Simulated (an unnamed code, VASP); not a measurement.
## TiSe2 in two plane-wave programs

Wanted: the spread between two codes on one cell, functional and k mesh. The two relaxations start from unlike cells of this crystal (the structure described is the unnamed code's start), so only their ends are compared.

Main program and level: unnamed code; plane waves, with VASP 6.6.1 beside it; RPBE.

## 1. Set-up

The structure is trigonal, space group P-3m1 (No. 164). The conventional cell has a = 3.536 Å, b = 3.536 Å, c = 6.004 Å, α = 90.00°, β = 90.00°, γ = 120.00°. Nearest to Ti lie 6 Se at 2.55 Å. Nearest to Se lie 3 Ti at 2.55 Å. Farther neighbours and most contacts between anions are not listed.

As a file:

```xyz
3
Lattice="3.5360 0.0000 0.0000 -1.7680 3.0623 0.0000 0.0000 0.0000 6.0040" Properties=species:S:1:pos:R:3 pbc="T T T"
Ti    0.0000    0.0000    0.0000
Se    0.0000    2.0415    1.5322
Se    1.7680    1.0208    4.4718
```

## 2. VASP: relaxation of cell and atoms, RPBE

The relaxed volume is the usual yardstick between codes: in a stiff, nearly cubic crystal its relative difference is about their pressure difference at one cell divided by the bulk modulus.

Lines of VASP's logs that name or quote its potential files are left out.

INCAR

```
SYSTEM = TiSe2
PREC = Accurate
ENCUT = 500
EDIFF = 1E-07
NELM = 120
ISMEAR = -1
SIGMA = 0.05
LREAL = .FALSE.
ALGO = Normal
GGA = RP
NBANDS = 18
LASPH = .TRUE.
LORBIT = 11
LWAVE = .FALSE.
LCHARG = .FALSE.
ISIF = 3
IBRION = 2
NSW = 80
EDIFFG = -0.005
GGA_COMPAT = .FALSE.
NELMIN = 4
KPAR = 2
```

POSCAR

```
TiSe2
1.0
    3.5871933550      0.0000000000      0.0000000000
   -1.7935966775      3.1066007524      0.0000000000
    0.0000000000      0.0000000000      7.5960882895
Ti Se
1 2
Direct
    0.0000000000      0.0000000000      0.0000000000
    0.3333333878      0.6666667755      0.2038681207
    0.6666666122      0.3333332245      0.7961318793
```

KPOINTS

```
Automatic mesh
0
Gamma
9 9 5
0 0 0
```

The projector-augmented-wave data sets are Ti_sv and Se (PBE family, release 64).

On the command line:

```
$ mpirun -np 2 vasp_std
```

Numbers of over 12 decimals in the logs are rounded to 6 here.

Log:

```text
[banner, memory and clock lines left out]
running    2 mpi-ranks, on    1 nodes
 distrk:  each k-point on    1 cores,    2 groups
 distr:  one band on    1 cores,    1 groups

 POSCAR found type information on POSCAR TiSe
 POSCAR found :  2 types and       3 ions
|                                                                             |
|               ----> ADVICE to this user running VASP <----                  |
|                                                                             |
|     You enforced a specific xc type in the INCAR file but a different       |
|     [... a line on the potential file left out ...]
|     I HOPE YOU KNOW WHAT YOU ARE DOING!                                     |
|                                                                             |

 LDA part: xc-table for (Slater+PW92), standard interpolation
 POSCAR, INCAR and KPOINTS ok, starting setup
 FFT: planning ... GRIDC
 FFT: planning ... GRID_SOFT
 FFT: planning ... GRID
 WAVECAR not read
 entering main loop
       N       E                     dE             d eps       ncg     rms          rms(c)
DAV:   1     0.198642606060E+03    0.19864E+03   -0.11041E+04  1800   0.121E+03
DAV:   2     0.225834876671E+00   -0.19842E+03   -0.19400E+03  1998   0.313E+02
DAV:   3    -0.197639241345E+02   -0.19990E+02   -0.19261E+02  2786   0.958E+01
DAV:   4    -0.205289486337E+02   -0.76502E+00   -0.76371E+00  2354   0.172E+01
DAV:   5    -0.205576665484E+02   -0.28718E-01   -0.28705E-01  2702   0.293E+00    0.120E+01
DAV:   6    -0.189671348464E+02    0.15905E+01   -0.35316E+01  2026   0.438E+01    0.129E+01
DAV:   7    -0.176379923167E+02    0.13291E+01   -0.28706E+01  2310   0.350E+01    0.530E+00
DAV:   8    -0.172625857620E+02    0.37541E+00   -0.36320E+00  1950   0.147E+01    0.207E+00
DAV:   9    -0.172269453618E+02    0.35640E-01   -0.22007E-01  2066   0.356E+00    0.904E-01
DAV:  10    -0.172202100164E+02    0.67353E-02   -0.56191E-02  2224   0.162E+00    0.252E-01
DAV:  11    -0.172211946593E+02   -0.98464E-03   -0.70817E-03  1976   0.695E-01    0.218E-01
DAV:  12    -0.172204588285E+02    0.73583E-03   -0.34713E-03  2040   0.433E-01    0.361E-02
DAV:  13    -0.172204946821E+02   -0.35854E-04   -0.25293E-04  1980   0.149E-01    0.532E-02
DAV:  14    -0.172204551281E+02    0.39554E-04   -0.42451E-04  2530   0.144E-01    0.188E-02
DAV:  15    -0.172204522867E+02    0.28414E-05   -0.24341E-05  1952   0.427E-02    0.456E-03
DAV:  16    -0.172204522351E+02    0.51532E-07   -0.17042E-06  2228   0.102E-02    0.228E-03
DAV:  17    -0.172204522598E+02   -0.24637E-07   -0.46575E-08  1256   0.150E-03
   1 F= -.17220452E+02 E0= -.17217493E+02  d E =-.172205E+02
[... from here on, the cycles between the ionic steps are left out ...]
   2 F= -.17220569E+02 E0= -.17217600E+02  d E =-.116259E-03
  12 F= -.17223262E+02 E0= -.17220288E+02  d E =-.439519E-03
  13 F= -.17223416E+02 E0= -.17220437E+02  d E =-.153487E-03
  14 F= -.17223647E+02 E0= -.17220657E+02  d E =-.384368E-03
  15 F= -.17223678E+02 E0= -.17220657E+02  d E =-.415536E-03
  16 F= -.17223738E+02 E0= -.17220734E+02  d E =-.475160E-03
  17 F= -.17223793E+02 E0= -.17220795E+02  d E =-.553247E-04
  18 F= -.17223800E+02 E0= -.17220801E+02  d E =-.627522E-04
  19 F= -.17223800E+02 E0= -.17220800E+02  d E =-.622842E-04
  20 F= -.17223800E+02 E0= -.17220800E+02  d E =-.622015E-04
 curvature:  -0.28 expect dE=-0.265E-05 dE for cont linesearch -0.405E-07
 ZBRENT: bisectioning
 opt :   0.5645  next Energy=   -17.223800 (dE=-0.623E-04)
 bond charge predicted
       N       E                     dE             d eps       ncg     rms          rms(c)
DAV:   1    -0.172238000304E+02   -0.17883E-06   -0.56958E-06  2206   0.234E-02    0.348E-03
DAV:   2    -0.172238000344E+02   -0.39468E-08   -0.21283E-06  1932   0.125E-02    0.221E-03
DAV:   3    -0.172237999027E+02    0.13165E-06   -0.94829E-07  1476   0.666E-03    0.922E-04
DAV:   4    -0.172237999229E+02   -0.20129E-07   -0.97209E-08   912   0.275E-03
  21 F= -.17223800E+02 E0= -.17220800E+02  d E =-.622783E-04
 curvature:  -0.72 expect dE=-0.672E-05 dE for cont linesearch -0.870E-08
 trial: gam= 0.04185 g(F)=  0.209E-05 g(S)=  0.728E-05 ort = 0.193E-05 (trialstep = 0.729E+00)
 search vector abs. value=  0.101E-04
 reached required accuracy - stopping structural energy minimisation
```

From OUTCAR (step 2):

```text
ion  position               nearest neighbor table
   1  0.000  0.000  0.000-   3 2.59   2 2.59   3 2.59   2 2.59   3 2.59   2 2.59
   2  0.333  0.667  0.204-   1 2.59   1 2.59   1 2.59
   3  0.667  0.333  0.796-   1 2.59   1 2.59   1 2.59

  LATTYP: Found a hexagonal cell.
 ALAT       =     3.5871933550
 C/A-ratio  =     2.1175575269

 Subroutine GETGRP returns: Found 12 space group operations
 (whereof 12 operations were pure point group operations)

The static configuration has the point symmetry D_3d.

 Found     50 irreducible k-points:

   k-points           NKPTS =     50   k-points in BZ     NKDIM =     50   number of bands    NBANDS=     18

   dimension x,y,z NGX =    28 NGY =   28 NGZ =   56
   dimension x,y,z NGXF=    56 NGYF=   56 NGZF=  112

   ENCUT  =  500.0 eV  36.75 Ry    6.06 a.u.   6.54  6.54 13.85*2*pi/ulx,y,z

   NELECT =      24.0000    total number of electrons

 k-points in reciprocal lattice and weights: Automatic mesh
   0.00000000  0.00000000  0.00000000       0.002
   0.11111111  0.00000000  0.00000000       0.015
   0.22222222  0.00000000  0.00000000       0.015
   0.33333333  0.00000000  0.00000000       0.015
   0.44444444  0.00000000  0.00000000       0.015
   0.11111111  0.11111111  0.00000000       0.015
   0.22222222  0.11111111  0.00000000       0.030
   0.33333333  0.11111111  0.00000000       0.030
   0.44444444  0.11111111  0.00000000       0.015
[...]
-0.22222222 -0.44444444  0.40000000       0.030
   0.33333333  0.33333333  0.40000000       0.010

 average (electrostatic) potential at core
       1 -79.9730       2 -55.9046       3 -55.9046

 E-fermi :   2.1003

 k-point     1 :       0.0000    0.0000    0.0000
  band No.  band energies     occupation
    ...
      6     -10.4533      2.00000
      7      -2.2813      2.00000
      8      -0.0782      2.00000
      9      -0.0782      2.00000
     10       0.9904      2.00000
     11       2.4813      0.00098
     12       2.4813      0.00098
     13       2.5430      0.00029
     14       2.5430      0.00029
     15       2.8705      0.00000
    ...

 k-point     2 :       0.1111    0.0000    0.0000
  band No.  band energies     occupation
    ...
      8      -0.4980      2.00000
      9      -0.0473      2.00000
     10       1.2511      2.00000
     11       1.3285      2.00000
     12       1.8398      1.98913
     13       2.6455      0.00004
     14       3.1163      0.00000
     15       3.2137      0.00000
     16       4.9196      0.00000
     17       5.3143      0.00000
    ...

 k-point     3 :       0.2222    0.0000    0.0000
  band No.  band energies     occupation
    ...
      8      -1.1422      2.00000
      9      -0.1930      2.00000
     10      -0.0052      2.00000
     11       1.2680      2.00000
     12       1.3060      2.00000
     13       2.4687      0.00126
     14       3.4298      0.00000
     15       3.4944      0.00000
     16       4.5956      0.00000
     17       5.1895      0.00000
    ...

  Total        0.0144952      0.0144952     -0.0056909      0.0000000     -0.0000000      0.0000000
  in kB        0.2602858      0.2602859     -0.1021902      0.0000000     -0.0000000      0.0000000
  external PRESSURE =       0.1394605 kB  Pullay stress =       0.0000000 kB

  energy-cutoff  :      500.00
  volume of cell :       89.22
      direct lattice vectors                 reciprocal lattice vectors
     3.584708680 -0.000000000  0.000000000     0.278962697  0.161059179  0.000000000
    -1.792354340  3.104448960 -0.000000000     0.000000000  0.322118357  0.000000000
    -0.000000000 -0.000000000  8.017620439    -0.000000000  0.000000000  0.124725286

 POSITION                                       TOTAL-FORCE (eV/Angst)
 -----------------------------------------------------------------------------------
     -0.00000      0.00000      0.00000        -0.000000      0.000000      0.000000
      0.00000      2.06963      1.55064         0.000000      0.000000     -0.004659
      1.79235      1.03482      6.46698        -0.000000     -0.000000      0.004659
 -----------------------------------------------------------------------------------
    total drift:                                0.000000     -0.000000      0.000000

  FREE ENERGIE OF THE ION-ELECTRON SYSTEM (eV)
  ---------------------------------------------------
  free  energy   TOTEN  =       -17.2237999229 eV

  energy  without entropy=      -17.2178004691  energy(sigma->0) =      -17.22080020

 reached required accuracy - stopping structural energy minimisation

 total charge
# of ion       s       p       d       tot
------------------------------------------
    1        2.174   6.149   1.772  10.095
    2        1.469   2.358   0.029   3.856
    3        1.469   2.358   0.029   3.856
--------------------------------------------------
tot          5.113  10.865   1.830  17.808

[... 3 further parts left out ...]
```

CONTCAR:

```
TiSe2
   1.00000000000000
     3.5847086799806576   -0.0000000000000001    0.0000000000000000
    -1.7923543399903288    3.1044489603022316   -0.0000000000000001
    -0.0000000000000000   -0.0000000000000002    8.0176204387114787
  Ti              Se
     1     2
Direct
     0.0000000000000000    0.0000000000000000    0.0000000000000000
     0.3333333878000033    0.6666667754999978    0.1934039115076948
     0.6666666121999967    0.3333332245000022    0.8065960884923050
```

## 3. The unnamed code: relaxation of cell and atoms, RPBE

The unnamed code runs on its default PAW (the set named soft_2) files.

Its own start cell and the same functional, mesh and smearing now go to the unnamed code, which takes its cutoff from its data sets.

input.yaml

```yaml
crystal:
  lattice:
    - [3.536, 0.0, 0.0]
    - [-1.768, 3.0622658278, 0.0]
    - [0.0, 0.0, 6.004]
  atoms:
    - { symbol: Ti, position: [0.0, 0.0, 0.0] }
    - { symbol: Se, position: [0.3333333333, 0.6666666667, 0.2552] }
    - { symbol: Se, position: [0.6666666667, 0.3333333333, 0.7448] }
kpoints:
  mp_grid: { grid: [9, 9, 5] }
scf:
  occupations: { method: fermi_dirac, width: 0.05 }
hamiltonian:
  xc: rpbe
  pseudopotentials: { kind: paw }
relax:
  f_tol: 0.01
  max_steps: 60
  cell: { stress_tol: 0.02 }
output:
  forces: true
  stress: true
```

On the command line:

```
$ dft run input.yaml --threads 4 --pin off --max-ram 8192MiB --backend cpu --events-out ev --progress --plain --runs-dir out
```

Log:

```text
Engine: dft, aarch64-unknown-linux-gnu
Pseudopotentials: kind: paw
Pseudopotential: Ti, paw, valence charge 12, recommended cutoff 420 eV (normal), Ti.paw
Pseudopotential: Se, paw, valence charge 16, recommended cutoff 420 eV (normal), Se.paw
Functional definition: RPBE
  parameter kappa = 0.804
  parameter beta = 0.066725
  exchange = rpbe_x(kappa = kappa, mu = beta*pi^2/3)
  correlation = pbe_c(beta = beta)
Crystal: 3 atoms, lattice volume = 65.012 Å³
Basis set: ecut = 420 eV, 1287 PW (Γ), exchange–correlation on 48×48×90 points (8 copies of the dense FFT grid, shifted against one another)
Bands: 27, of which v1, the nominal top of the filled ones, is band 22 counted from 1 (21 counted from 0)
Symmetry: 12 space group operations
Space group: P-3m1 (ITA 164), of the structure as read, at distance tolerance 4.0e-5 Å
k-points: 50 of 405
Non-local potential: Ti, projectors of the file, l = 0: 3, l = 1: 2, l = 2: 3, l = 3: 1
Non-local potential: Se, projectors of the file, l = 0: 2, l = 1: 2, l = 2: 3, l = 3: 1
PAW form: soft (Blöchl's): semilocal exchange-correlation on the pseudo side does not see the compensation charge
PAW frozen core: Ti, regenerated for the run's functional, and the local potential with it (the file was generated under x = pbe(κ = 0.804, μ = 0.219515), c = pbe(β = 0.066725))
PAW frozen core: Se, regenerated for the run's functional, and the local potential with it (the file was generated under x = pbe(κ = 0.804, μ = 0.219515), c = pbe(β = 0.066725))
PAW one-centre angular grid: Ti, 590 points (default); XC on 64 Gauss nodes
PAW one-centre angular grid: Se, 590 points (default); XC on 64 Gauss nodes
Initial density: superposition of atomic densities (neutral atoms: chi_scale 0, normalization atom), corrected by the library's trained network
Initial wavefunctions: pseudopotential atomic-orbital guess
Functional: x = rpbe, c = pbe(β = 0.066725)
SCF iter   1: F=—  HF=-13457.525554 eV  |F-HF|=—  |Δ(HF+E_count)|=         —  Δρ=3.69e-3  dr2=1.87e-2  ethr=1.77e-3  ⟨swp⟩=5.6  Hψ=5122  notcnv=0
preconditioner: auto → LDOS  [metal: Δε(μ)=0.051 eV  Ē_g=7.206 eV  σ=0.050 eV  W_gap=0.25  n_scr=22 (ndim 8)  ℏωp=18.4 eV  f_vac=0.032  D(μ)=0.81/eV (n_scr^D=2)  β→1.0]
SCF iter   2: F=—  HF=-13457.531178 eV  |F-HF|=—  |Δ(HF+E_count)|=   5.62e-3  Δρ=6.09e-3  dr2=5.26e-2  ethr=4.26e-5  ⟨swp⟩=2.2  Hψ=2362  notcnv=0
SCF iter   3: F=—  HF=-13457.525593 eV  |F-HF|=—  |Δ(HF+E_count)|=   5.58e-3  Δρ=1.06e-3  dr2=1.50e-3  ethr=4.26e-5  ⟨swp⟩=2.0  Hψ=1893  notcnv=0
SCF iter   4: F=—  HF=-13457.525440 eV  |F-HF|=—  |Δ(HF+E_count)|=   1.53e-4  Δρ=1.20e-4  dr2=1.48e-5  ethr=3.42e-6  ⟨swp⟩=1.1  Hψ=1355  notcnv=0
SCF iter   5: F=—  HF=-13457.525444 eV  |F-HF|=—  |Δ(HF+E_count)|=   3.39e-6  Δρ=3.30e-5  dr2=1.14e-6  ethr=3.37e-8  ⟨swp⟩=2.0  Hψ=2398  notcnv=0
SCF iter   6: F=-13457.525443 eV  HF=-13457.525443 eV  |F-HF|=1.57e-9  |Δ(HF+E_count)|=   3.48e-7  Δρ=5.14e-6  dr2=1.50e-8  ethr=2.27e-10  ⟨swp⟩=3.0  Hψ=5965  notcnv=0
SCF 1 converged in 6 iterations: F = -13457.525443 eV  dr2 = 1.50e-8
  greatest PAW one-centre occupation: 1.000 electrons in one spin orbital (limit 2), on the Se atom at site 2 (counted from 0), in its partial waves of l = 2
relax step   1: F+E_penalty+E_count = -13457.52544325 eV  Δ(F+E_penalty+E_count) = +0.000e0 eV  max|allowed force component| = 1.502e-1 eV/Å  Δτ_max = 0.0000 Å  P = +3.904 GPa  Ω = 65.012 Å³  (6 SCF iters, dr2 threshold 1.00e-7 eV, accepted)
[...]
relax step  16: F+E_penalty+E_count = -13457.69778660 eV  Δ(F+E_penalty+E_count) = -3.421e-5 eV  max|allowed force component| = 1.657e-3 eV/Å  Δτ_max = 0.0073 Å  P = +0.047 GPa  Ω = 91.805 Å³  energy of the carried Pulay correction = -4.029e-4 eV  (6 SCF iters, dr2 threshold 6.37e-8 eV, accepted)
[...]
relax step  17: F+E_penalty+E_count = -13457.69779180 eV  Δ(F+E_penalty+E_count) = -5.200e-6 eV  max|allowed force component| = 5.606e-4 eV/Å  Δτ_max = 0.0025 Å  P = -0.002 GPa  Ω = 92.089 Å³  energy of the carried Pulay correction = -4.358e-4 eV  (6 SCF iters, dr2 threshold 1.32e-8 eV, accepted)
[...]
relax step  18: F+E_penalty+E_count = -13457.69778572 eV  Δ(F+E_penalty+E_count) = +6.078e-6 eV  max|allowed force component| = 2.564e-4 eV/Å  Δτ_max = 0.0007 Å  P = +0.001 GPa  Ω = 92.142 Å³  energy of the carried Pulay correction = -4.422e-4 eV  (7 SCF iters, accepted)
[...]
relax step  19: F+E_penalty+E_count = -13457.69809857 eV  Δ(F+E_penalty+E_count) = -3.128e-4 eV  max|allowed force component| = 1.411e-4 eV/Å  Δτ_max = 0.0000 Å  P = -0.008 GPa  Ω = 92.142 Å³  stress off target by 1.10e-2 GPa  SCF on the basis re-selected at this cell (its energy is not comparable with the rows above)  (11 SCF iters)
basis re-selected at this cell: Δ(F+E_penalty+E_count) = -3.128e-4 eV, ΔP = -0.009 GPa vs the last step (what re-selecting the basis moved, of the pressure what is left beyond the Pulay correction that the steps carried, after the strain that the cell walked since its last selection, with what the two solves' SCF thresholds leave and, on support functions, any second-order correction that the steps lacked; it is no measure of the basis error at this ecutwfc). The dense FFT grid was sized anew with the basis: this SCF ran on 24×24×60 points, the steps before it on 24×24×54, so part of this shift can come from that change (see relax.cell in the input reference). [rest of the remark cut]
SCF converged after 11 iterations
Free energy (F): -13457.698099 eV
Harris-Foulkes:  -13457.698099 eV  (|F-HF|=3.64e-12)
Internal energy: -13457.692112 eV  (E = F + TS)
E sigma→0 (E₀):  -13457.695105 eV
Entropy (-TS):   -0.005986 eV (-1.995 meV/atom)
Fermi energy:    5.299285 eV
--- Per-component energies (eV) ---
  E_band       = -1109.583976
  E_kinetic    = 506.755411
  E_local      = -9081.776774  (includes V_loc(G=0)·N_el)
  E_nonlocal   = -1189.667955
  E_hartree    = 4349.660091
  E_xc         = -306.559484
  E_vxc        = -318.157676  (∫ρ·V_xc dr)
  E_paw        = -4883.818885  (= ΣΔE_a)
  E_vpaw       = 273.943969  (= ΣTr[D̂ρ^β])
  E_aug_tail   = -0.001091  (compensation charges beyond the density's cutoff)
  E_ewald      = -2851.681957
  E_core_change = -0.601468  (= ΣΔE_core)
  E_smearing   = -0.005986  (= −TS)
  E_closure    = 0.000000  (closes the sum)
  Σ components = -13457.698099   (vs F -13457.698099, Δ=0.00e0)
--- Forces (eV/Å), atoms counted from 1 ---
  atom   1  Ti     0.00000000     0.00000000     0.00000000
  atom   2  Se    -0.00000000    -0.00000000     0.00014105
  atom   3  Se     0.00000000     0.00000000    -0.00014105
  max |Σ_I F_I| component: 5.78e-19 eV/Å
--- Stress (GPa, compression-positive) ---
       -0.011048       0.000000       0.000000
        0.000000      -0.011048       0.000000
        0.000000       0.000000      -0.000664
  P = ⅓ Tr σ = -0.0076 GPa (-0.076 kbar)
--- Relaxed structure (16 steps of the walk, 16 accepted, 3 SCFs on fresh bases) ---
  F+E_penalty+E_count = -13457.69809857 eV   max|allowed force component| = 1.411e-4 eV/Å   (the final SCF, on the basis selected at the relaxed cell)
  cell:  # Å, volume = 92.1419 Å³
    - [3.586020, 0, 1.7777841794610806e-16]
    - [-1.793010, 3.105584, -4.444460448652701e-17]
    - [3.0186131825374905e-16, 8.713985667586864e-17, 8.273726]
  atoms:
    - { symbol: Ti, position: [0, 0, 5.77855921378017e-19] }
    - { symbol: Se, position: [0.333333, 0.666667, 0.187195] }
    - { symbol: Se, position: [0.666667, 0.333333, 0.812805] }
```

Elapsed: 30 s, on 4 threads of Arm Neoverse V1, shared host; peak memory 0.48 GiB.

The column dr2 measures how far the density is from self-consistency, as an energy; F and HF (Harris–Foulkes) agree once it is small.

## 4. Differences

Known differences besides the potentials themselves: the data sets hold 44 valence electrons in the unnamed code (on its default PAW (the set named soft_2) files) and 24 in VASP; the cutoff is 420 eV in the unnamed code and 500 eV in VASP; the unnamed code makes its cores anew for this functional, VASP keeps those of its PBE data sets; the unnamed code adds a Pulay correction to the stress that steers its cell, VASP none. Total energies have different zeros and are not compared.

Compared:

| quantity | unnamed code | VASP | difference |
| --- | --- | --- | --- |
| volume (Å³) | 92.14 | 89.22 | +3.27 % |
| edge a after relaxation, in the typed setting (Å) | 3.586 | 3.585 | +0.04 % |
| edge c after relaxation, in the typed setting (Å) | 8.274 | 8.018 | +3.19 % |

## 5. Results

```
difference in volume (relaxation of cell and atoms, RPBE) : 3.3 %
```

What this shows: The difference in volume is 3.3 % (relaxation of cell and atoms, RPBE), beyond the 1.2 % picked in this series as the mark of a large difference, as far as the stopping tolerances let one tell. The data sets hold unlike numbers of valence electrons (44 in the unnamed code and 24 in VASP), so part of the differences may come from the potentials. What causes the difference of the relaxation of cell and atoms, RPBE pair stays open here. Such differences can come from data sets, numerical settings and the points named under the comparisons, not from the functional's error against experiment.

[Lines on the potential files, build, host, timing and source positions are cut from VASP's logs without a mark.]

[Logs are printed without paths, hosts, clocks, repeated set-up lines and the standing remarks that a program may print on its own settings, such as how far it seeks lower states.]

[Hosts, paths, dates, database ids (printed as entryN), source tags and the programs' standing remarks are cut or masked in the printed files.]

[VASP runs that did not converge can be left out without a line of their own.]
